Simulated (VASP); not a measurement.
# LiMgBN2 (I-4m2) in VASP: further runs

Aim: see how the results for LiMgBN2 move with the level of theory and the settings. Levels: LDA, PBEsol, r2SCAN. Tasks: single point.

Program: VASP 6.6.1. These are calculated values, not measurements. Logs are shortened: lines on timing, memory, paths and dates and some standing lists are left out, and cuts for length are marked.

### Step 1. The structure

The structure is tetragonal, space group I-4m2 (No. 119). Conventional cell: a = 3.819 Å, b = 3.819 Å, c = 8.887 Å, α = 90.00°, β = 90.00°, γ = 90.00°. Li (site symmetry -4m2) has 4 N at 2.10 Å as nearest neighbours. Mg (site symmetry -4m2) is surrounded by 4 N at 2.10 Å. B (site symmetry -4m2) is surrounded by 2 N at 1.34 Å. Around N (site symmetry 2mm) lie 1 B at 1.34 Å.

The cell comes from a database or a generator and needn't be the stable form of this composition.

### Step 2. Single point, LDA

Contents of INCAR:

```
SYSTEM = LiMgBN2
ALGO     = Normal         ! electronic algorithm
EDIFF    = 1E-6           ! SCF threshold, eV
ENCUT    = 520            ! plane-wave cutoff, eV
GGA      = CA             ! functional
ISIF     = 2              ! what is computed and relaxed
ISMEAR   = 0              ! smearing method
LASPH    = .TRUE.         ! aspherical terms in the spheres
LCHARG   = .FALSE.        ! write CHGCAR
LREAL    = .FALSE.        ! projectors in reciprocal space
LUSENCCL = .FALSE.      
LWAVE    = .FALSE.        ! write WAVECAR
NBANDS   = 17             ! bands
NELM     = 80             ! most SCF steps
PREC     = Accurate       ! precision mode
SIGMA    = 0.01           ! smearing width, eV
```

Contents of KPOINTS:

```
k-points
0
G
  6 6 6
  0 0 0
```

Contents of POSCAR:

```
LiMgBN2
1.0
   -1.9096560000      1.9096560000      4.4435220000
    1.9096560000     -1.9096560000      4.4435220000
    1.9096560000      1.9096560000     -4.4435220000
Li Mg B N
1 1 1 2
Direct
    0.2500000000      0.7500000000      0.5000000000
    0.7500000000      0.2500000000      0.5000000000
    0.5000000000      0.5000000000      0.0000000000
    0.6512635000      0.6512635000      0.0000000000
    0.3487365000      0.3487365000      0.0000000000
```

Potentials or basis: VASP PAW LDA potentials, release 64 (Li_sv, Mg, B, N).

Started as:

```
cat potpaw_LDA.64/Li_sv/POTCAR potpaw_LDA.64/Mg/POTCAR potpaw_LDA.64/B/POTCAR potpaw_LDA.64/N/POTCAR > POTCAR
mpirun -np 1 vasp_std > vasp.out
```

OUTCAR:

```text
SYSTEM = LiMgBN2
   EDIFF = 1E-6
   ENCUT = 520
   GGA = CA
   ISIF = 2
   ISMEAR = 0
   LASPH = .TRUE.
   LREAL = .FALSE.
   NELM = 80
   PREC = Accurate

 ion  position               nearest neighbor table
   1  0.250  0.750  0.500-   5 2.10   4 2.10   5 2.10   4 2.10   2 2.70   2 2.70   2 2.70   2 2.70

   2  0.750  0.250  0.500-   5 2.10   4 2.10   5 2.10   4 2.10   1 2.70   1 2.70   1 2.70   1 2.70

   3  0.500  0.500  0.000-   4 1.34   5 1.34
   4  0.651  0.651  0.000-   3 1.34   2 2.10   1 2.10   1 2.10   2 2.10
   5  0.349  0.349  0.000-   3 1.34   2 2.10   1 2.10   1 2.10   2 2.10

  LATTYP: Found a body centered tetragonal cell.
 ALAT       =     3.8193120000
 C/A-ratio  =     2.3268703892

  Lattice vectors:

 A1 = (  -1.9096560000,   1.9096560000,   4.4435220000)
 A2 = (   1.9096560000,  -1.9096560000,   4.4435220000)
 A3 = (   1.9096560000,   1.9096560000,  -4.4435220000)

Analysis of symmetry for initial positions (statically):
=====================================================================
 Subroutine PRICEL returns:
 Original cell was already a primitive cell.

 Routine SETGRP: Setting up the symmetry group for a
 body centered tetragonal supercell.

 Subroutine GETGRP returns: Found  8 space group operations
 (whereof  8 operations were pure point group operations)
 out of a pool of 16 trial point group operations.

The static configuration has the point symmetry D_2d.

Analysis of symmetry for dynamics (positions and initial velocities):
=====================================================================
 Subroutine PRICEL returns:
 Original cell was already a primitive cell.

 Routine SETGRP: Setting up the symmetry group for a
 body centered tetragonal supercell.

 Subroutine GETGRP returns: Found  8 space group operations
 (whereof  8 operations were pure point group operations)
 out of a pool of 16 trial point group operations.

The dynamic configuration has the point symmetry D_2d.

 Subroutine INISYM returns: Found  8 space group operations
 (whereof  8 operations are pure point group operations),
 and found     1 'primitive' translations

----------------------------------------------------------------------------------------

                                     Primitive cell

  volume of cell :      64.8183

  direct lattice vectors                    reciprocal lattice vectors
    -1.909656000  1.909656000  4.443522000     0.000000000  0.261827261  0.112523354
     1.909656000 -1.909656000  4.443522000     0.261827261  0.000000000  0.112523354
     1.909656000  1.909656000 -4.443522000     0.261827261  0.261827261  0.000000000

  length of vectors
     5.199851906  5.199851906  5.199851906     0.284982490  0.284982490  0.370279664

  position of ions in fractional coordinates (direct lattice)
     0.250000000  0.750000000  0.500000000
     0.750000000  0.250000000  0.500000000
     0.500000000  0.500000000  0.000000000
     0.651263500  0.651263500  0.000000000
     0.348736500  0.348736500  0.000000000

  ion indices of the primitive-cell ions
   primitive index   ion index
                 1           1
                 2           2
                 3           3
                 4           4
                 5           5

----------------------------------------------------------------------------------------

 KPOINTS: k-points

Automatic generation of k-mesh.
 Grid dimensions read from file:
 generate k-points for:    6    6    6

 Generating k-lattice:

  Cartesian coordinates                     Fractional coordinates (reciprocal lattice)
     0.000000000  0.043637877  0.018753892     0.166666667 -0.000000000  0.000000000
     0.043637877  0.000000000  0.018753892    -0.000000000  0.166666667  0.000000000
     0.043637877  0.043637877  0.000000000     0.000000000  0.000000000  0.166666667

  Length of vectors
     0.047497082  0.047497082  0.061713277

  Shift w.r.t. Gamma in fractional coordinates (k-lattice)
     0.000000000  0.000000000  0.000000000

 Subroutine IBZKPT returns following result:
 ===========================================

 Found     30 irreducible k-points:

 Following reciprocal coordinates:
            Coordinates               Weight
  0.000000  0.000000  0.000000      1.000000
  0.166667  0.000000  0.000000      8.000000
  0.333333  0.000000  0.000000      8.000000
  0.500000  0.000000  0.000000      4.000000
  0.166667  0.166667  0.000000      8.000000
  0.333333  0.166667  0.000000     16.000000
[... 16 lines left out ...]
 -0.333333 -0.333333  0.166667      8.000000
 -0.166667 -0.333333  0.166667      8.000000
 [... further k-points ...]
   k-points           NKPTS =     30   k-points in BZ     NKDIM =     30   number of bands    NBANDS=     17
   number of dos      NEDOS =    301   number of ions     NIONS =      5
   total plane-waves  NPLWV =  64000
   dimension x,y,z NGX =    40 NGY =   40 NGZ =   40
   dimension x,y,z NGXF=    80 NGYF=   80 NGZF=   80
   ions per type =               1   1   1   2
   NGX,Y,Z   is equivalent  to a cutoff of  12.79, 12.79, 12.79 a.u.
   NGXF,Y,Z  is equivalent  to a cutoff of  25.58, 25.58, 25.58 a.u.
 SYSTEM =  LiMgBN2
   PREC   = accura    normal or accurate (medium, high low for compatibility)
   ISTART =      0    job   : 0-new  1-cont  2-samecut
   ICHARG =      2    charge: 1-file 2-atom 10-const
   ISPIN  =      1    spin polarized calculation?
   LNONCOLLINEAR =      F non collinear calculations
   LSORBIT =      F    spin-orbit coupling
   LASPH  =      T    aspherical Exc in radial PAW
   ENCUT  =  520.0 eV  38.22 Ry    6.18 a.u.   9.67  9.67  9.67*2*pi/ulx,y,z
   NELM   =     80;   NELMIN=  2; NELMDL= -5     # of ELM steps
   EDIFF  = 0.1E-05   stopping-criterion for ELM
   LREAL  =      F    real-space projection
   EDIFFG = 0.1E-04   stopping-criterion for IOM
   NSW    =      0    number of steps for IOM
   IBRION =     -1    ionic relax: 0-MD 1-quasi-New 2-CG
   NFREE  =      0    steps in history (QN), initial steepest desc. (CG)
   ISIF   =      2    stress and relaxation
   ISYM   =      2    0-nonsym 1-usesym 2-fastsym
   POTIM  = 0.5000    time-step for ionic-motion
   TEBEG  =    0.0;   TEEND  =   0.0 temperature during run
   PSTRESS=    0.0 pullay stress
   NELECT =      18.0000    total number of electrons
   NUPDOWN=      -1.0000    fix difference up-down
   EMIN   =  10.00;   EMAX   =-10.00  energy-range for DOS
   EFERMI =   0.00;   METHOD = LEGACY
   ISMEAR =     0;   SIGMA  =   0.01  broadening in eV -4-tet -1-fermi 0-gaus
   EFERMI_NEDOS =   21; number of points for ismear=-14 and -15
   IALGO  =     38    algorithm
   IMIX   =      4    mixing-type and parameters
     AMIX     =   0.40;   BMIX     =  1.00
     AMIX_MAG =   1.60;   BMIX_MAG =  1.00
  volume/ion in A,a.u.               =      12.96        87.48
  Fermi-wavevector in a.u.,A,eV,Ry     =   1.068070  2.018360 15.521172  1.140774
  Thomas-Fermi vector in A             =   2.203707
   LORBIT       =      0    0 simple, 1 ext, 2 COOP (PROOUT), +10 PAW based schemes
   GGA     = CA    functional components
   LHFCALC =     F    Hartree Fock is set to
   AEXX    =    0.0000 exact exchange contribution
   IVDW    =     0    specifies the selected vdW correction
   LEPSILON=     F    determine dielectric tensor
   LRPA    =     F    only Hartree local field effects (RPA)
 non-spin polarized calculation
 Gauss-broadening in eV      SIGMA  =   0.01
  energy-cutoff  :      520.00
  volume of cell :       64.82
 maximum number of plane-waves:      1760
   NGX = 19   NGY = 19   NGZ = 19

 number of electron      18.0000001 magnetization

 Free energy of the ion-electron system (eV)
  ---------------------------------------------------
  ext. energy  EPLUGINS =         0.00000000
  ---------------------------------------------------
  free energy    TOTEN  =       -34.52794003 eV

  energy without entropy =      -34.52794003  energy(sigma->0) =      -34.52794003

 E-fermi :   0.7397     XC(G=0):  -8.9932

 val. band max:        0.6873924798   @ k =   0.5000   0.5000   0.5000
 cond. band min:       3.0908832258   @ k =   0.0000   0.0000   0.0000
 fundamental gap:      2.4034907459
 Fermi energy:         0.7397032829

 k-point     1 :       0.0000    0.0000    0.0000
  band No.  band energies     occupation
      1     -41.8014      2.00000
      2     -13.4367      2.00000
      3     -12.4154      2.00000
      4      -4.0167      2.00000
      5      -1.7866      2.00000
      6      -1.4395      2.00000
[... 9 lines left out ...]
     16      12.6347      0.00000
     17      12.6347      0.00000

 k-point     2 :       0.1667    0.0000    0.0000
  band No.  band energies     occupation
      1     -41.8012      2.00000
      2     -13.3665      2.00000
      3     -12.4472      2.00000
      4      -3.9607      2.00000
      5      -2.2584      2.00000
      6      -1.7062      2.00000
[... 9 lines left out ...]
     16      12.1249      0.00000
     17      12.3435      0.00000

 k-point     3 :       0.3333    0.0000    0.0000
  band No.  band energies     occupation
      1     -41.8007      2.00000
      2     -13.2046      2.00000
      3     -12.5283      2.00000
      4      -3.8821      2.00000
      5      -3.0683      2.00000
      6      -1.8809      2.00000
[... 9 lines left out ...]
     16      11.0036      0.00000
     17      12.4825      0.00000

 k-point     4 :       0.5000    0.0000    0.0000
  band No.  band energies     occupation
      1     -41.8004      2.00000
      2     -13.1041      2.00000
      3     -12.5864      2.00000
      4      -3.8812      2.00000
      5      -3.3799      2.00000
      6      -1.9151      2.00000
[... 9 lines left out ...]
     16      10.4689      0.00000
     17      12.7346      0.00000

 k-point     5 :       0.1667    0.1667    0.0000
  band No.  band energies     occupation
      1     -41.8009      2.00000
      2     -13.2763      2.00000
      3     -12.5021      2.00000
      4      -3.8435      2.00000
      5      -2.6433      2.00000
      6      -2.0132      2.00000
[... 9 lines left out ...]
     16      11.7604      0.00000
     17      12.2572      0.00000

 k-point     6 :       0.3333    0.1667    0.0000
  band No.  band energies     occupation
      1     -41.8004      2.00000
      2     -13.1237      2.00000
      3     -12.5701      2.00000
      4      -3.7077      2.00000
      5      -3.2268      2.00000
      6      -2.2043      2.00000
[... 9 lines left out ...]
     16      11.1267      0.00000
     17      12.6099      0.00000
[... 281 lines left out ...]
 k-point    21 :      -0.3333    0.5000    0.1667
  band No.  band energies     occupation
      1     -41.8004      2.00000
      2     -13.0286      2.00000
      3     -12.6743      2.00000
      4      -3.7112      2.00000
      5      -3.1850      2.00000
      6      -2.4522      2.00000
[... 9 lines left out ...]
     16      11.2230      0.00000
     17      12.1600      0.00000

 k-point    22 :      -0.1667    0.5000    0.1667
  band No.  band energies     occupation
      1     -41.8007      2.00000
      2     -13.1029      2.00000
      3     -12.6428      2.00000
      4      -3.7689      2.00000
      5      -3.2875      2.00000
      6      -1.9360      2.00000
[... 9 lines left out ...]
     16      10.9631      0.00000
     17      11.9693      0.00000

 k-point    23 :      -0.3333   -0.3333    0.1667
  band No.  band energies     occupation
      1     -41.8009      2.00000
      2     -13.1363      2.00000
      3     -12.6627      2.00000
      4      -3.5846      2.00000
      5      -3.0623      2.00000
      6      -2.3454      2.00000
[... 9 lines left out ...]
     16      11.8501      0.00000
     17      12.2465      0.00000

 k-point    24 :      -0.1667   -0.3333    0.1667
  band No.  band energies     occupation
      1     -41.8012      2.00000
      2     -13.2578      2.00000
      3     -12.5775      2.00000
      4      -3.7570      2.00000
      5      -2.7552      2.00000
      6      -1.9066      2.00000
[... 9 lines left out ...]
     16      11.8208      0.00000
     17      11.9554      0.00000

 [... further k-points ...]

------------------------ aborting loop because EDIFF is reached ----------------------------------------

  FORCE on cell =-STRESS in cart. coord.  units (eV):
  Direction    XX          YY          ZZ          XY          YZ          ZX
  --------------------------------------------------------------------------------------
  -------------------------------------------------------------------------------------
  Total       -2.1112479     -2.1112479     -2.2713497      0.0000000     -0.0000000      0.0000000
  in kB      -52.1857832    -52.1857832    -56.1431758      0.0000000     -0.0000000      0.0000000
  external PRESSURE =     -53.5049141 kB  Pullay stress =       0.0000000 kB

 VOLUME and BASIS-vectors are now :
 -----------------------------------------------------------------------------
  energy-cutoff  :      520.00
  volume of cell :       64.82
      direct lattice vectors                 reciprocal lattice vectors
    -1.909656000  1.909656000  4.443522000     0.000000000  0.261827261  0.112523354
     1.909656000 -1.909656000  4.443522000     0.261827261  0.000000000  0.112523354
     1.909656000  1.909656000 -4.443522000     0.261827261  0.261827261  0.000000000

 POSITION                                       TOTAL-FORCE (eV/Angst)
 -----------------------------------------------------------------------------------
      1.90966      0.00000      2.22176        -0.000000     -0.000000      0.000000
      0.00000      1.90966      2.22176         0.000000      0.000000      0.000000
      0.00000      0.00000      4.44352         0.000000      0.000000      0.000000
      0.00000      0.00000      5.78781         0.000000      0.000000     -0.112025
      0.00000      0.00000      3.09924         0.000000      0.000000      0.112025
 -----------------------------------------------------------------------------------
    total drift:                               -0.000000      0.000000     -0.000000

  FREE ENERGIE OF THE ION-ELECTRON SYSTEM (eV)
  ---------------------------------------------------
  free  energy   TOTEN  =       -34.5279400294 eV

  energy  without entropy=      -34.5279400294  energy(sigma->0) =      -34.52794003
```

Wall time 28 s (1 × NVIDIA H100 80GB with 1 thread of AMD EPYC 7R13 (Zen 3), shared host); peak memory 1.3 GiB.

What came out:

| Quantity | Value |
| --- | --- |
| Free energy | -34.5279 eV |
| Largest force | 0.112 eV/Å |
| Band gap on the k mesh | 2.40 eV, indirect (least direct gap 3.25 eV) |

Forces on the atoms (eV/Å):
```
Li   0.000  0.000  0.000
Mg   0.000  0.000  0.000
B    0.000  0.000  0.000
N    0.000  0.000 -0.112
N    0.000  0.000  0.112
```

Levels at points of the mesh, in eV from the valence-band top:
```csv
k point,band 5,band 6,band 7,band 8,band 9,band 10,band 11,band 12,band 13,band 14
"(0.00, 0.00, 0.00)",-2.47,-2.13,-2.13,-1.39,-1.39,2.40,5.79,7.74,7.74,8.09
"(0.50, 0.00, 0.00)",-4.07,-2.60,-2.38,-1.12,-0.64,5.14,5.51,6.97,7.54,8.57
"(0.50, 0.50, 0.00)",-4.01,-3.29,-3.00,-1.94,-0.46,4.83,5.53,6.58,7.54,9.63
"(0.50, 0.50, 0.50)",-3.55,-2.93,-2.93,0.00,0.00,3.25,6.17,6.43,6.43,8.36
```

Caveat: the cutoff is under 1.25 times the usual one of these potentials, so pressure, stress and relaxed cells hold a basis-set (Pulay) error.

### Step 3. Single point, PBEsol

Contents of INCAR:

```
SYSTEM = LiMgBN2
PREC = Accurate ; ENCUT = 520
EDIFF = 1E-7 ; ISMEAR = 0
SIGMA = 0.01 ; LREAL = .FALSE.
LASPH = .TRUE. ; NELM = 80
ALGO = Normal ; ISIF = 2
LWAVE = .FALSE. ; LCHARG = .FALSE.
GGA = PS ; NBANDS = 17
LUSENCCL = .FALSE.
```

Contents of KPOINTS:

```
Automatic mesh
0
G
  6 6 6
  0 0 0
```

POSCAR is that of step 2.

Potentials or basis: VASP PAW PBE potentials, release 64 (Li_sv, Mg, B, N).

Started as:

```
cat potpaw_PBE.64/Li_sv/POTCAR potpaw_PBE.64/Mg/POTCAR potpaw_PBE.64/B/POTCAR potpaw_PBE.64/N/POTCAR > POTCAR
mpirun -np 1 vasp_std > vasp.out
```

It took 71 s on 1 × NVIDIA H100 80GB with 1 thread of AMD EPYC 7R13 (Zen 3), shared host; peak memory 1.3 GiB.

The run converged. Its results:

* Free energy: -32.6753 eV
* Largest force: 0.133 eV/Å
* Band gap on the k mesh: 2.47 eV, indirect (least direct gap 3.38 eV)

Forces on the atoms (eV/Å):
```
Li   0.000  0.000  0.000
Mg   0.000  0.000  0.000
B    0.000  0.000  0.000
N    0.000  0.000  0.133
N    0.000  0.000 -0.133
```

Levels at points of the mesh, in eV from the valence-band top:
| k point | band 6 | band 7 | band 8 | band 9 | band 10 | band 11 | band 12 | band 13 |
| --- | --- | --- | --- | --- | --- | --- | --- | --- |
| (0.00, 0.00, 0.00) | -2.13 | -2.13 | -1.37 | -1.37 | 2.47 | 5.93 | 7.82 | 7.82 |
| (0.50, 0.00, 0.00) | -2.60 | -2.38 | -1.12 | -0.64 | 5.23 | 5.60 | 7.05 | 7.65 |
| (0.50, 0.50, 0.00) | -3.27 | -2.99 | -1.93 | -0.45 | 4.93 | 5.59 | 6.65 | 7.64 |
| (0.50, 0.50, 0.50) | -2.93 | -2.93 | 0.00 | 0.00 | 3.38 | 6.26 | 6.51 | 6.51 |

Caveat: the cutoff is under 1.25 times the usual one of these potentials, so pressure, stress and relaxed cells hold a basis-set (Pulay) error; the PAW data sets were made with another functional, which shifts forces and pressure a little. A k mesh can miss the band edges.

(Continued in part 2 of 2.)
